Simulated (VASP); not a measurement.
# CdPt (P1) in VASP: further runs, part 2 of 2

VASP 6.6.1. Earlier steps stand in the parts before.

### 3 Single point, PBEsol

The input, INCAR:

```
PREC = Accurate
ENCUT = 520
EDIFF = 1E-6
ISMEAR = 0
SIGMA = 0.05
LREAL = F
LASPH = T
NELM = 100
ALGO = Fast
ISIF = 2
LWAVE = F
LCHARG = T
GGA = PS
LELF = T
LVHAR = T
NBANDS = 54
```

The input, KPOINTS:

```
regular mesh
0
Gamma
  3 3 4
```

The input, POSCAR:

```
CdPt
1.0
    5.8576883785      0.0000000000      0.0000000000
    0.0000000000      5.8576883785      0.0000000000
    0.0000000000      0.0000000000      3.8718958841
Cd Pt
4 4
Direct
    0.4754483032      0.0108276501      0.0031403220
    0.5373997039      0.4982036960     -0.0031423882
    0.9879946877     -0.0107556080     -0.0178253760
    1.0276227773      0.4985700521      0.0103915501
    0.2575939351      0.2541898619      0.5056721716
    0.2494557419      0.7346287003      0.4994400826
    0.7575454195      0.2487313947      0.5164841876
    0.7190022288      0.7642675251      0.4826880825
```

Potentials or basis: VASP PAW PBE potentials, release 64 (Cd, Pt).

Command:

```
$ cat potpaw_PBE.64/Cd/POTCAR potpaw_PBE.64/Pt/POTCAR > POTCAR
$ mpirun -np 1 vasp_std > vasp.out
```

OUTCAR:

```text
PREC = Accurate
   ENCUT = 520
   EDIFF = 1E-6
   ISMEAR = 0
   LREAL = F
   LASPH = T
   NELM = 100
   ISIF = 2
   GGA = PS

 ion  position               nearest neighbor table
   1  0.475  0.011  0.003-   5 2.71   5 2.73   8 2.75   6 2.84   6 2.86   3 2.86   8 2.86   7 2.87
                             2 2.88   7 2.94   3 3.01   2 3.02
   2  0.537  0.498  0.997-   8 2.66   7 2.69   8 2.74   7 2.80   4 2.87   1 2.88   5 2.89   6 2.91
                             6 2.92   5 2.93   4 2.99   1 3.02
   3  0.988  0.989  0.982-   7 2.72   8 2.82   8 2.82   6 2.84   1 2.86   5 2.88   4 2.89   7 2.90
                             6 2.93   4 2.99   5 3.00   1 3.01
   4  0.028  0.499  0.010-   6 2.68   6 2.74   5 2.75   5 2.77   2 2.87   7 2.88   3 2.89   7 2.91
                             2 2.99   3 2.99   8 3.01   8 3.14
   5  0.258  0.254  0.506-   1 2.71   1 2.73   4 2.75   4 2.77   6 2.81   3 2.88   2 2.89   7 2.93
                             7 2.93   2 2.93   3 3.00   6 3.04
   6  0.249  0.735  0.499-   4 2.68   4 2.74   8 2.76   5 2.81   1 2.84   3 2.84   1 2.86   2 2.91
                             2 2.92   3 2.93   5 3.04   8 3.11
   7  0.758  0.249  0.516-   2 2.69   3 2.72   2 2.80   8 2.85   1 2.87   4 2.88   3 2.90   4 2.91
                             5 2.93   5 2.93   1 2.94   8 3.03
   8  0.719  0.764  0.483-   2 2.66   2 2.74   1 2.75   6 2.76   3 2.82   3 2.82   7 2.85   1 2.86
                             4 3.01   7 3.03   6 3.11   4 3.14

  LATTYP: Found a simple tetragonal cell.
 ALAT       =     5.8576883785
 C/A-ratio  =     0.6609938313

  Lattice vectors:

 A1 = (   5.8576883785,   0.0000000000,   0.0000000000)
 A2 = (   0.0000000000,   5.8576883785,   0.0000000000)
 A3 = (   0.0000000000,   0.0000000000,   3.8718958841)

Analysis of symmetry for initial positions (statically):
=====================================================================
 Subroutine PRICEL returns:
 Original cell was already a primitive cell.

 Routine SETGRP: Setting up the symmetry group for a
 simple tetragonal supercell.

 Subroutine GETGRP returns: Found  1 space group operations
 (whereof  1 operations were pure point group operations)
 out of a pool of 16 trial point group operations.

The static configuration has the point symmetry C_1 .

Analysis of symmetry for dynamics (positions and initial velocities):
=====================================================================
 Subroutine PRICEL returns:
 Original cell was already a primitive cell.

 Routine SETGRP: Setting up the symmetry group for a
 simple tetragonal supercell.

 Subroutine GETGRP returns: Found  1 space group operations
 (whereof  1 operations were pure point group operations)
 out of a pool of 16 trial point group operations.

The dynamic configuration has the point symmetry C_1 .

 Subroutine INISYM returns: Found  1 space group operations
 (whereof  1 operations are pure point group operations),
 and found     1 'primitive' translations

----------------------------------------------------------------------------------------

                                     Primitive cell

  volume of cell :     132.8545

  direct lattice vectors                    reciprocal lattice vectors
     5.857688378  0.000000000  0.000000000     0.170715807  0.000000000  0.000000000
     0.000000000  5.857688378  0.000000000     0.000000000  0.170715807  0.000000000
     0.000000000  0.000000000  3.871895884     0.000000000  0.000000000  0.258271408

  length of vectors
     5.857688378  5.857688378  3.871895884     0.170715807  0.170715807  0.258271408

  position of ions in fractional coordinates (direct lattice)
[... 71 lines left out ...]
   dimension x,y,z NGXF=    96 NGYF=   96 NGZF=   60
   ions per type =               4   4
   NGX,Y,Z   is equivalent  to a cutoff of  13.62, 13.62, 12.88 a.u.
   NGXF,Y,Z  is equivalent  to a cutoff of  27.25, 27.25, 25.76 a.u.
 SYSTEM =  unknown system
   PREC   = accura    normal or accurate (medium, high low for compatibility)
   ISTART =      0    job   : 0-new  1-cont  2-samecut
   ICHARG =      2    charge: 1-file 2-atom 10-const
   ISPIN  =      1    spin polarized calculation?
   LNONCOLLINEAR =      F non collinear calculations
   LSORBIT =      F    spin-orbit coupling
   LASPH  =      T    aspherical Exc in radial PAW
   ENCUT  =  520.0 eV  38.22 Ry    6.18 a.u.  10.89 10.89  7.20*2*pi/ulx,y,z
   NELM   =    100;   NELMIN=  2; NELMDL= -5     # of ELM steps
   EDIFF  = 0.1E-05   stopping-criterion for ELM
   LREAL  =      F    real-space projection
   EDIFFG = 0.1E-04   stopping-criterion for IOM
   NSW    =      0    number of steps for IOM
   IBRION =     -1    ionic relax: 0-MD 1-quasi-New 2-CG
   NFREE  =      0    steps in history (QN), initial steepest desc. (CG)
   ISIF   =      2    stress and relaxation
   ISYM   =      2    0-nonsym 1-usesym 2-fastsym
   POTIM  = 0.5000    time-step for ionic-motion
   TEBEG  =    0.0;   TEEND  =   0.0 temperature during run
   PSTRESS=    0.0 pullay stress
   NELECT =      88.0000    total number of electrons
   NUPDOWN=      -1.0000    fix difference up-down
   EMIN   =  10.00;   EMAX   =-10.00  energy-range for DOS
   EFERMI =   0.00;   METHOD = LEGACY
   ISMEAR =     0;   SIGMA  =   0.05  broadening in eV -4-tet -1-fermi 0-gaus
   EFERMI_NEDOS =   21; number of points for ismear=-14 and -15
   IALGO  =     68    algorithm
   IMIX   =      4    mixing-type and parameters
     AMIX     =   0.40;   BMIX     =  1.00
     AMIX_MAG =   1.60;   BMIX_MAG =  1.00
  volume/ion in A,a.u.               =      16.61       112.07
  Fermi-wavevector in a.u.,A,eV,Ry     =   1.427065  2.696761 27.708449  2.036514
  Thomas-Fermi vector in A             =   2.547274
   LORBIT       =      0    0 simple, 1 ext, 2 COOP (PROOUT), +10 PAW based schemes
   GGA     = PS    functional components
   LHFCALC =     F    Hartree Fock is set to
   AEXX    =    0.0000 exact exchange contribution
   IVDW    =     0    specifies the selected vdW correction
   LEPSILON=     F    determine dielectric tensor
   LRPA    =     F    only Hartree local field effects (RPA)
 non-spin polarized calculation
 RMM-DIIS sequential band-by-band and
 Gauss-broadening in eV      SIGMA  =   0.05
  energy-cutoff  :      520.00
  volume of cell :      132.85
 maximum number of plane-waves:      3598
 NGX is ok and might be reduce to    48
   NGX = 21   NGY = 21   NGZ = 15

 number of electron      87.9999999 magnetization

 Free energy of the ion-electron system (eV)
  ---------------------------------------------------
  ext. energy  EPLUGINS =         0.00000000
  ---------------------------------------------------
  free energy    TOTEN  =       -34.81549043 eV

  energy without entropy =      -34.80999598  energy(sigma->0) =      -34.81274320

 E-fermi :   6.8380     XC(G=0): -12.8378

 val. band max:        6.8308130328   @ k =   0.0000   0.0000   0.2500
 cond. band min:       6.8598581255   @ k =  -0.3333   0.0000   0.2500
 fundamental gap:      0.0290450927
 Fermi energy:         6.8380329695

 k-point     1 :       0.0000    0.0000    0.0000
  band No.  band energies     occupation
      1      -3.0644      2.00000
      2      -2.9370      2.00000
      3      -2.7850      2.00000
      4      -2.5905      2.00000
      5      -2.4707      2.00000
      6      -2.4636      2.00000
[... 1072 lines left out ...]
     53      12.8418      0.00000
     54      13.9204      0.00000

------------------------ aborting loop because EDIFF is reached ----------------------------------------

  FORCE on cell =-STRESS in cart. coord.  units (eV):
  Direction    XX          YY          ZZ          XY          YZ          ZX
  --------------------------------------------------------------------------------------
  -------------------------------------------------------------------------------------
  Total        2.2935497      2.7607057      3.3136699     -0.2684409      0.1204523      0.6192948
  in kB       27.6593863     33.2931196     39.9616694     -3.2373006      1.4526112      7.4684732
  external PRESSURE =      33.6380585 kB  Pullay stress =       0.0000000 kB

 VOLUME and BASIS-vectors are now :
 -----------------------------------------------------------------------------
  energy-cutoff  :      520.00
  volume of cell :      132.85
      direct lattice vectors                 reciprocal lattice vectors
     5.857688378  0.000000000  0.000000000     0.170715807  0.000000000  0.000000000
     0.000000000  5.857688378  0.000000000     0.000000000  0.170715807  0.000000000
     0.000000000  0.000000000  3.871895884     0.000000000  0.000000000  0.258271408

 POSITION                                       TOTAL-FORCE (eV/Angst)
 -----------------------------------------------------------------------------------
      2.78503      0.06343      0.01216         0.431794     -0.342645     -0.064272
      3.14792      2.91832      3.85973        -0.864430     -0.001531      0.046232
      5.78737      5.79469      3.80288         0.120082      0.045202      0.469200
      0.16181      2.92047      0.04024        -0.754032     -0.175922     -0.189929
      1.50891      1.48896      1.95791        -0.237123     -0.216831     -0.062215
      1.46123      4.30323      1.93378        -0.083545      0.729055      0.029532
      4.43746      1.45699      1.99977         0.116767      0.068513     -0.714851
      4.21169      4.47684      1.86892         1.270487     -0.105841      0.486303
 -----------------------------------------------------------------------------------
    total drift:                               -0.000671      0.000093     -0.000158

  FREE ENERGIE OF THE ION-ELECTRON SYSTEM (eV)
  ---------------------------------------------------
  free  energy   TOTEN  =       -34.8154904295 eV

  energy  without entropy=      -34.8099959789  energy(sigma->0) =      -34.81274320
```

Run time: 88 s. Hardware: 1 thread of AMD EPYC 9R45 (Zen 5), shared host; peak memory 0.28 GiB.

What came out:

```yaml
Free_energy: -34.8155 eV
Pressure: 3.4 GPa
Largest_force: 1.364 eV/Å
Band_gap_on_the_k_mesh: zero (bands 44 and 45 overlap by 1.12 eV)
```

Forces in eV/Å, atoms in the order of the input:
```
Cd   0.432 -0.343 -0.064
Cd  -0.864 -0.002  0.046
Cd   0.120  0.045  0.469
Cd  -0.754 -0.176 -0.190
Pt  -0.237 -0.217 -0.062
Pt  -0.084  0.729  0.030
Pt   0.117  0.069 -0.715
Pt   1.270 -0.106  0.486
```

Stress tensor (GPa, compression positive):
```
 2.77 -0.32  0.75
-0.32  3.33  0.15
 0.75  0.15  4.00
```

Caveat: the k points lie up to 0.41 Å⁻¹ apart, too coarse for converged energies and pressures of a metal; the PAW data sets were made with another functional, which shifts forces and pressure a little; spin-orbit coupling is left out, which moves the levels of the heavy elements.

The gap in the log of VASP goes by the Fermi energy; the results here count the filled bands.